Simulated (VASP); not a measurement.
# Zr3Cu in VASP: notebook, part 2 of 2

VASP 6.6.1. The steps go on from the part before.

## (4) Single point, r2SCAN+D3(BJ)

POSCAR reads:

```
Zr3Cu
1.0
    4.3115170000     -0.0107787925     -0.0107787925
   -0.0107787925      4.3115170000     -0.0107787925
   -0.0107787925     -0.0107787925      4.3115170000
Zr Cu
3 1
Direct
    0.5000000000      0.5000000000      0.0000000000
    0.5000000000      0.0000000000      0.5000000000
    0.0000000000      0.5000000000      0.5000000000
    0.0000000000      0.0000000000      0.0000000000
```

INCAR.step1 reads:

```
SYSTEM = Zr3Cu
PREC = Accurate
ENCUT = 520
ISMEAR = -1
SIGMA = 0.1
LREAL = .FALSE.
LASPH = .TRUE.
NELM = 60
NBANDS = 32
GGA = PE
ALGO = Normal
EDIFF = 1E-4
LWAVE = .TRUE.
LCHARG = .FALSE.
```

INCAR.step2 reads:

```
SYSTEM = Zr3Cu
PREC = Accurate
ENCUT = 520
EDIFF = 1E-7
ISMEAR = -1
SIGMA = 0.1
LREAL = .FALSE.
LASPH = .TRUE.
NELM = 60
ALGO = Normal
ISIF = 2
LWAVE = .FALSE.
LCHARG = .FALSE.
METAGGA = R2SCAN
LMIXTAU = .TRUE.
IVDW = 12
VDW_S6 = 1.0
VDW_S8 = 0.78981345
VDW_A1 = 0.49484001
VDW_A2 = 5.73083694
NBANDS = 32
ISTART = 1
```

KPOINTS reads:

```
Automatic mesh
0
G
  8 8 8
  0 0 0
```

Potentials or basis: VASP PAW PBE potentials, release 64 (Zr_sv, Cu).

On the command line:

```console
cat potpaw_PBE.64/Zr_sv/POTCAR potpaw_PBE.64/Cu/POTCAR > POTCAR
cp INCAR.step1 INCAR
mpirun -np 1 vasp_std > vasp.out
cp INCAR.step2 INCAR
mpirun -np 1 vasp_std > vasp.out
```

OUTCAR:

```text
SYSTEM = Zr3Cu
   PREC = Accurate
   ENCUT = 520
   EDIFF = 1E-7
   ISMEAR = -1
   LREAL = .FALSE.
   LASPH = .TRUE.
   NELM = 60
   ISIF = 2
   METAGGA = R2SCAN
   IVDW = 12
   ISTART = 1
 IVDW          = 12

 ion  position               nearest neighbor table
   1  0.500  0.500  0.000-   2 3.04   3 3.04   4 3.04   2 3.04   3 3.04   4 3.04   4 3.06   2 3.06
                             3 3.06   4 3.06   3 3.06   2 3.06
   2  0.500  0.000  0.500-   1 3.04   3 3.04   4 3.04   1 3.04   4 3.04   3 3.04   3 3.06   1 3.06
                             3 3.06   4 3.06   4 3.06   1 3.06
   3  0.000  0.500  0.500-   1 3.04   2 3.04   4 3.04   4 3.04   1 3.04   2 3.04   4 3.06   1 3.06
                             1 3.06   2 3.06   4 3.06   2 3.06
   4  0.000  0.000  0.000-   1 3.04   2 3.04   3 3.04   3 3.04   2 3.04   1 3.04   3 3.06   2 3.06
                             1 3.06   2 3.06   3 3.06   1 3.06

  LATTYP: Found a trigonal (rhomboedric) cell.
 ALAT       =     4.3115439469
 COS(alpha) =    -0.0049936876

  Lattice vectors:

 A1 = (   4.3115170000,  -0.0107787925,  -0.0107787925)
 A2 = (  -0.0107787925,   4.3115170000,  -0.0107787925)
 A3 = (  -0.0107787925,  -0.0107787925,   4.3115170000)

Analysis of symmetry for initial positions (statically):
=====================================================================
 Subroutine PRICEL returns:
 Original cell was already a primitive cell.

 Routine SETGRP: Setting up the symmetry group for a
 trigonal (rhombohedral) supercell.

 Subroutine GETGRP returns: Found 12 space group operations
 (whereof 12 operations were pure point group operations)
 out of a pool of 12 trial point group operations.

The static configuration has the point symmetry D_3d.

Analysis of symmetry for dynamics (positions and initial velocities):
=====================================================================
 Subroutine PRICEL returns:
 Original cell was already a primitive cell.

 Routine SETGRP: Setting up the symmetry group for a
 trigonal (rhombohedral) supercell.

 Subroutine GETGRP returns: Found 12 space group operations
 (whereof 12 operations were pure point group operations)
 out of a pool of 12 trial point group operations.

The dynamic configuration has the point symmetry D_3d.

 Subroutine INISYM returns: Found 12 space group operations
 (whereof 12 operations are pure point group operations),
 and found     1 'primitive' translations

----------------------------------------------------------------------------------------

                                     Primitive cell

  volume of cell :      80.1461

  direct lattice vectors                    reciprocal lattice vectors
     4.311517000 -0.010778793 -0.010778793     0.231939833  0.000581303  0.000581303
    -0.010778793  4.311517000 -0.010778793     0.000581303  0.231939833  0.000581303
    -0.010778793 -0.010778793  4.311517000     0.000581303  0.000581303  0.231939833

  length of vectors
     4.311543947  4.311543947  4.311543947     0.231941290  0.231941290  0.231941290

  position of ions in fractional coordinates (direct lattice)
     0.500000000  0.500000000  0.000000000
     0.500000000  0.000000000  0.500000000
     0.000000000  0.500000000  0.500000000
     0.000000000  0.000000000  0.000000000
[... 31 lines left out ...]

 Found     65 irreducible k-points:

 Following reciprocal coordinates:
            Coordinates               Weight
  0.000000  0.000000  0.000000      1.000000
  0.125000  0.000000  0.000000      6.000000
  0.250000  0.000000  0.000000      6.000000
  0.375000 -0.000000  0.000000      6.000000
  0.500000  0.000000  0.000000      3.000000
  0.125000  0.125000  0.000000      6.000000
[... 16 lines left out ...]
  0.250000  0.125000  0.125000      6.000000
  0.375000  0.125000  0.125000      6.000000
 [... further k-points ...]
   k-points           NKPTS =     65   k-points in BZ     NKDIM =     65   number of bands    NBANDS=     32
   number of dos      NEDOS =    301   number of ions     NIONS =      4
   total plane-waves  NPLWV =  32768
   dimension x,y,z NGX =    32 NGY =   32 NGZ =   32
   dimension x,y,z NGXF=    64 NGYF=   64 NGZF=   64
   ions per type =               3   1
   NGX,Y,Z   is equivalent  to a cutoff of  12.34, 12.34, 12.34 a.u.
   NGXF,Y,Z  is equivalent  to a cutoff of  24.68, 24.68, 24.68 a.u.
 SYSTEM =  Zr3Cu
   PREC   = accura    normal or accurate (medium, high low for compatibility)
   ISTART =      1    job   : 0-new  1-cont  2-samecut
   ICHARG =      0    charge: 1-file 2-atom 10-const
   ISPIN  =      1    spin polarized calculation?
   LNONCOLLINEAR =      F non collinear calculations
   LSORBIT =      F    spin-orbit coupling
   LASPH  =      T    aspherical Exc in radial PAW
   ENCUT  =  520.0 eV  38.22 Ry    6.18 a.u.   8.02  8.02  8.02*2*pi/ulx,y,z
   NELM   =     60;   NELMIN=  2; NELMDL=  0     # of ELM steps
   EDIFF  = 0.1E-06   stopping-criterion for ELM
   LREAL  =      F    real-space projection
   EDIFFG = 0.1E-05   stopping-criterion for IOM
   NSW    =      0    number of steps for IOM
   IBRION =     -1    ionic relax: 0-MD 1-quasi-New 2-CG
   NFREE  =      0    steps in history (QN), initial steepest desc. (CG)
   ISIF   =      2    stress and relaxation
   ISYM   =      2    0-nonsym 1-usesym 2-fastsym
   POTIM  = 0.5000    time-step for ionic-motion
   TEBEG  =    0.0;   TEEND  =   0.0 temperature during run
   PSTRESS=    0.0 pullay stress
   NELECT =      47.0000    total number of electrons
   NUPDOWN=      -1.0000    fix difference up-down
   EMIN   =  10.00;   EMAX   =-10.00  energy-range for DOS
   EFERMI =   0.00;   METHOD = LEGACY
   ISMEAR =    -1;   SIGMA  =   0.10  broadening in eV -4-tet -1-fermi 0-gaus
   EFERMI_NEDOS =   21; number of points for ismear=-14 and -15
   IALGO  =     38    algorithm
   IMIX   =      4    mixing-type and parameters
     AMIX     =   0.40;   BMIX     =  1.00
     AMIX_MAG =   1.60;   BMIX_MAG =  1.00
  volume/ion in A,a.u.               =      20.04       135.21
  Fermi-wavevector in a.u.,A,eV,Ry     =   1.370293  2.589478 25.547694  1.877703
  Thomas-Fermi vector in A             =   2.496092
   LORBIT       =      0    0 simple, 1 ext, 2 COOP (PROOUT), +10 PAW based schemes
   METAGGA = R2SCAN    functional components
   LHFCALC =     F    Hartree Fock is set to
   AEXX    =    0.0000 exact exchange contribution
   IVDW    =    12    specifies the selected vdW correction
   LEPSILON=     F    determine dielectric tensor
   LRPA    =     F    only Hartree local field effects (RPA)
 non-spin polarized calculation
  energy-cutoff  :      520.00
  volume of cell :       80.15
 maximum number of plane-waves:      2192
   NGX = 17   NGY = 17   NGZ = 17

 number of electron      46.9999997 magnetization

 Free energy of the ion-electron system (eV)
  ---------------------------------------------------
  ext. energy  EPLUGINS =         0.00000000
  ---------------------------------------------------
  free energy    TOTEN  =       -78.88160209 eV

  energy without entropy =      -78.71722362  energy(sigma->0) =      -78.79941286

 E-fermi :   8.6791     XC(G=0): -12.3340

 val. band max:        8.6749512869   @ k =  -0.3750   0.3750   0.2500
 cond. band min:       8.6899550012   @ k =  -0.3750  -0.3750   0.1250
 fundamental gap:      0.0150037143
 Fermi energy:         8.6791173405

 k-point     1 :       0.0000    0.0000    0.0000
  band No.  band energies     occupation
      1     -41.5594      2.00000
      2     -41.2885      2.00000
      3     -41.2885      2.00000
      4     -19.3439      2.00000
      5     -19.3439      2.00000
      6     -19.3195      2.00000
[... 829 lines left out ...]
     31      12.6774      0.00000
     32      12.9392      0.00000

 [... further k-points ...]

------------------------ aborting loop because EDIFF is reached ----------------------------------------

 Edisp (eV)   -1.02351

 E8    (eV) :    -0.4133

  FORCE on cell =-STRESS in cart. coord.  units (eV):
  Direction    XX          YY          ZZ          XY          YZ          ZX
  --------------------------------------------------------------------------------------
  -------------------------------------------------------------------------------------
  Total      -1.27665    -1.27665    -1.27665     0.06234     0.06234     0.06234
  in kB     -25.52111   -25.52111   -25.52111     1.24615     1.24615     1.24615
  external pressure =      -25.52 kB  Pullay stress =        0.00 kB

 VOLUME and BASIS-vectors are now :
 -----------------------------------------------------------------------------
  energy-cutoff  :      520.00
  volume of cell :       80.15
      direct lattice vectors                 reciprocal lattice vectors
     4.311517000 -0.010778793 -0.010778793     0.231939833  0.000581303  0.000581303
    -0.010778793  4.311517000 -0.010778793     0.000581303  0.231939833  0.000581303
    -0.010778793 -0.010778793  4.311517000     0.000581303  0.000581303  0.231939833

 POSITION                                       TOTAL-FORCE (eV/Angst)
 -----------------------------------------------------------------------------------
      2.15037      2.15037     -0.01078        -0.000000      0.000000      0.000000
      2.15037     -0.01078      2.15037         0.000000     -0.000000      0.000000
     -0.01078      2.15037      2.15037         0.000000     -0.000000     -0.000000
      0.00000      0.00000      0.00000        -0.000000      0.000000      0.000000
 -----------------------------------------------------------------------------------
    total drift:                                0.000000     -0.000000     -0.000000

  FREE ENERGIE OF THE ION-ELECTRON SYSTEM (eV)
  ---------------------------------------------------
  free  energy   TOTEN  =       -79.9051108595 eV

  energy  without entropy=      -79.7407323822  energy(sigma->0) =      -79.82292162
```

Run time: 5.3 min. Hardware: 1 thread of AMD EPYC 9R45 (Zen 5), shared host; peak memory 0.26 GiB.

What came out:

```yaml
Free_energy: -79.9051 eV
Pressure: -2.6 GPa
Band_gap_on_the_k_mesh: zero (an odd number of electrons rules out a gap without spin polarisation)
Dispersion_energy_per_atom: -0.256 eV
```

Levels at points of the mesh, in eV from the Fermi level:
| k point | band 22 | band 23 | band 24 | band 25 | band 26 | band 27 |
| --- | --- | --- | --- | --- | --- | --- |
| (0.00, 0.00, 0.00) | -0.98 | -0.45 | -0.45 | 2.82 | 2.83 | 2.83 |
| (0.50, 0.00, 0.00) | -0.81 | -0.77 | 0.86 | 1.15 | 1.15 | 1.78 |
| (0.50, 0.50, 0.00) | -0.98 | -0.25 | -0.20 | -0.15 | 1.35 | 1.36 |
| (0.50, 0.50, 0.50) | 0.64 | 0.64 | 0.69 | 1.10 | 1.19 | 1.19 |

Caveat: the PAW data sets were made with another functional, which shifts forces and pressure a little.

## (5) Single point, r2SCAN+D3(BJ)

POSCAR reads:

```
Zr3Cu
1.0
    4.3115170000      0.0107787925      0.0107787925
    0.0107787925      4.3115170000      0.0107787925
    0.0107787925      0.0107787925      4.3115170000
Zr Cu
3 1
Direct
    0.5000000000      0.5000000000      0.0000000000
    0.5000000000      0.0000000000      0.5000000000
    0.0000000000      0.5000000000      0.5000000000
    0.0000000000      0.0000000000      0.0000000000
```

INCAR.step1 reads:

```
ALGO = Normal ; EDIFF = 1E-4
ENCUT = 520 ; GGA = PE
ISMEAR = -1 ; LASPH = True
LCHARG = False ; LREAL = False
LWAVE = True ; NBANDS = 32
NELM = 60 ; PREC = Accurate
SIGMA = 0.1
```

INCAR.step2 reads:

```
ALGO = Normal ; EDIFF = 1E-6
ENCUT = 520 ; ISIF = 2
ISMEAR = -1 ; ISTART = 1
IVDW = 12 ; LASPH = True
LCHARG = False ; LMIXTAU = True
LREAL = False ; LWAVE = False
METAGGA = R2SCAN ; NBANDS = 32
NELM = 60 ; PREC = Accurate
SIGMA = 0.1 ; VDW_A1 = 0.49484001
VDW_A2 = 5.73083694 ; VDW_S6 = 1.0
VDW_S8 = 0.78981345
```

KPOINTS reads:

```
k-points
0
Gamma
  8 8 8
```

Potentials or basis: VASP PAW PBE potentials, release 64 (Zr_sv, Cu).

On the command line:

```console
cat potpaw_PBE.64/Zr_sv/POTCAR potpaw_PBE.64/Cu/POTCAR > POTCAR
cp INCAR.step1 INCAR
mpirun -np 1 vasp_std > vasp.out
cp INCAR.step2 INCAR
mpirun -np 1 vasp_std > vasp.out
```

OUTCAR:

```text
EDIFF = 1E-6
   ENCUT = 520
   ISIF = 2
   ISMEAR = -1
   ISTART = 1
   IVDW = 12
   LASPH = True
   LREAL = False
   METAGGA = R2SCAN
   NELM = 60
   PREC = Accurate
 IVDW          = 12

 ion  position               nearest neighbor table
   1  0.500  0.500  0.000-   2 3.04   3 3.04   2 3.04   4 3.04   3 3.04   4 3.04   2 3.06   2 3.06
                             3 3.06   4 3.06   3 3.06   4 3.06
   2  0.500  0.000  0.500-   1 3.04   4 3.04   1 3.04   3 3.04   3 3.04   4 3.04   1 3.06   1 3.06
                             3 3.06   4 3.06   4 3.06   3 3.06
   3  0.000  0.500  0.500-   1 3.04   4 3.04   2 3.04   4 3.04   1 3.04   2 3.04   1 3.06   4 3.06
                             2 3.06   4 3.06   1 3.06   2 3.06
   4  0.000  0.000  0.000-   2 3.04   3 3.04   1 3.04   3 3.04   1 3.04   2 3.04   1 3.06   3 3.06
                             2 3.06   3 3.06   2 3.06   1 3.06

  LATTYP: Found a trigonal (rhomboedric) cell.
 ALAT       =     4.3115439469
 COS(alpha) =     0.0050061874

  Lattice vectors:

 A1 = (   4.3115170000,   0.0107787925,   0.0107787925)
 A2 = (   0.0107787925,   4.3115170000,   0.0107787925)
 A3 = (   0.0107787925,   0.0107787925,   4.3115170000)

[... 177 lines left out ...]
 E-fermi :   8.6791     XC(G=0): -12.3340

 val. band max:        8.6762723751   @ k =  -0.3750  -0.3750   0.2500
 cond. band min:       8.6814417799   @ k =   0.3750   0.3750   0.1250
 fundamental gap:      0.0051694048
 Fermi energy:         8.6791490916

 k-point     1 :       0.0000    0.0000    0.0000
  band No.  band energies     occupation
      1     -41.5594      2.00000
      2     -41.2885      2.00000
      3     -41.2885      2.00000
      4     -19.3521      2.00000
      5     -19.3276      2.00000
      6     -19.3276      2.00000
[... 829 lines left out ...]
     31      12.7088      0.00000
     32      12.9308      0.00000

 [... further k-points ...]

------------------------ aborting loop because EDIFF is reached ----------------------------------------

 Edisp (eV)   -1.02351

 E8    (eV) :    -0.4133

  FORCE on cell =-STRESS in cart. coord.  units (eV):
  Direction    XX          YY          ZZ          XY          YZ          ZX
  --------------------------------------------------------------------------------------
  -------------------------------------------------------------------------------------
  Total      -1.27652    -1.27652    -1.27652    -0.06318    -0.06318    -0.06318
  in kB     -25.51851   -25.51851   -25.51851    -1.26304    -1.26304    -1.26304
  external pressure =      -25.52 kB  Pullay stress =        0.00 kB

 VOLUME and BASIS-vectors are now :
 -----------------------------------------------------------------------------
  energy-cutoff  :      520.00
  volume of cell :       80.15
      direct lattice vectors                 reciprocal lattice vectors
     4.311517000  0.010778793  0.010778793     0.231939818 -0.000578404 -0.000578404
     0.010778793  4.311517000  0.010778793    -0.000578404  0.231939818 -0.000578404
     0.010778793  0.010778793  4.311517000    -0.000578404 -0.000578404  0.231939818

 POSITION                                       TOTAL-FORCE (eV/Angst)
 -----------------------------------------------------------------------------------
      2.16115      2.16115      0.01078         0.000000     -0.000000      0.000000
      2.16115      0.01078      2.16115        -0.000000      0.000000     -0.000000
      0.01078      2.16115      2.16115         0.000000     -0.000000     -0.000000
      0.00000      0.00000      0.00000        -0.000000     -0.000000      0.000000
 -----------------------------------------------------------------------------------
    total drift:                                0.000000     -0.000000     -0.000000

  FREE ENERGIE OF THE ION-ELECTRON SYSTEM (eV)
  ---------------------------------------------------
  free  energy   TOTEN  =       -79.9051070355 eV

  energy  without entropy=      -79.7407295194  energy(sigma->0) =      -79.82291828
```

Wall time 5.7 min (1 thread of AMD EPYC 9R45 (Zen 5), shared host); peak memory 0.26 GiB.

What came out:

- Free energy: -79.9051 eV
- Pressure: -2.6 GPa
- Band gap on the k mesh: zero (an odd number of electrons rules out a gap without spin polarisation)
- Dispersion energy per atom: -0.256 eV

Levels at points of the mesh, in eV from the Fermi level:
```tsv
k point	band 22	band 23	band 24	band 25	band 26	band 27
(0.00, 0.00, 0.00)	-1.00	-0.45	-0.45	2.82	2.82	2.83
(0.50, 0.00, 0.00)	-0.81	-0.77	0.86	1.15	1.15	1.78
(0.50, 0.50, 0.00)	-0.98	-0.25	-0.19	-0.16	1.35	1.36
(0.50, 0.50, 0.50)	0.62	0.68	0.68	1.13	1.13	1.22
```

Caveat: the PAW data sets were made with another functional, which shifts forces and pressure a little.

## (6) The runs side by side

```csv
cell,gap on the mesh (eV),pressure (GPa)
"a = 4.312 Å, 4 atoms",none,-2.6
"a = 4.312 Å, angles 90.6°, 4 atoms",none,-2.5
"a = 4.312 Å, angles 90.3°, 4 atoms",none,-2.6
"a = 4.312 Å, angles 89.7°, 4 atoms",none,-2.6
```

Alike in all rows: task single point; level r2SCAN+D3(BJ); potentials or basis VASP PAW PBE potentials, release 64 (Zr_sv, Cu); no spin polarisation; k mesh 8 × 8 × 8; cutoff (eV) 520; smearing fermi-dirac 0.1 eV.

Caveats: the PAW data sets were made with another functional, which shifts forces and pressure a little.

Total energies depend on the potentials used, so only differences within one code and one set of settings carry meaning.

The gap in the log of VASP goes by the Fermi energy; the results here count the filled bands.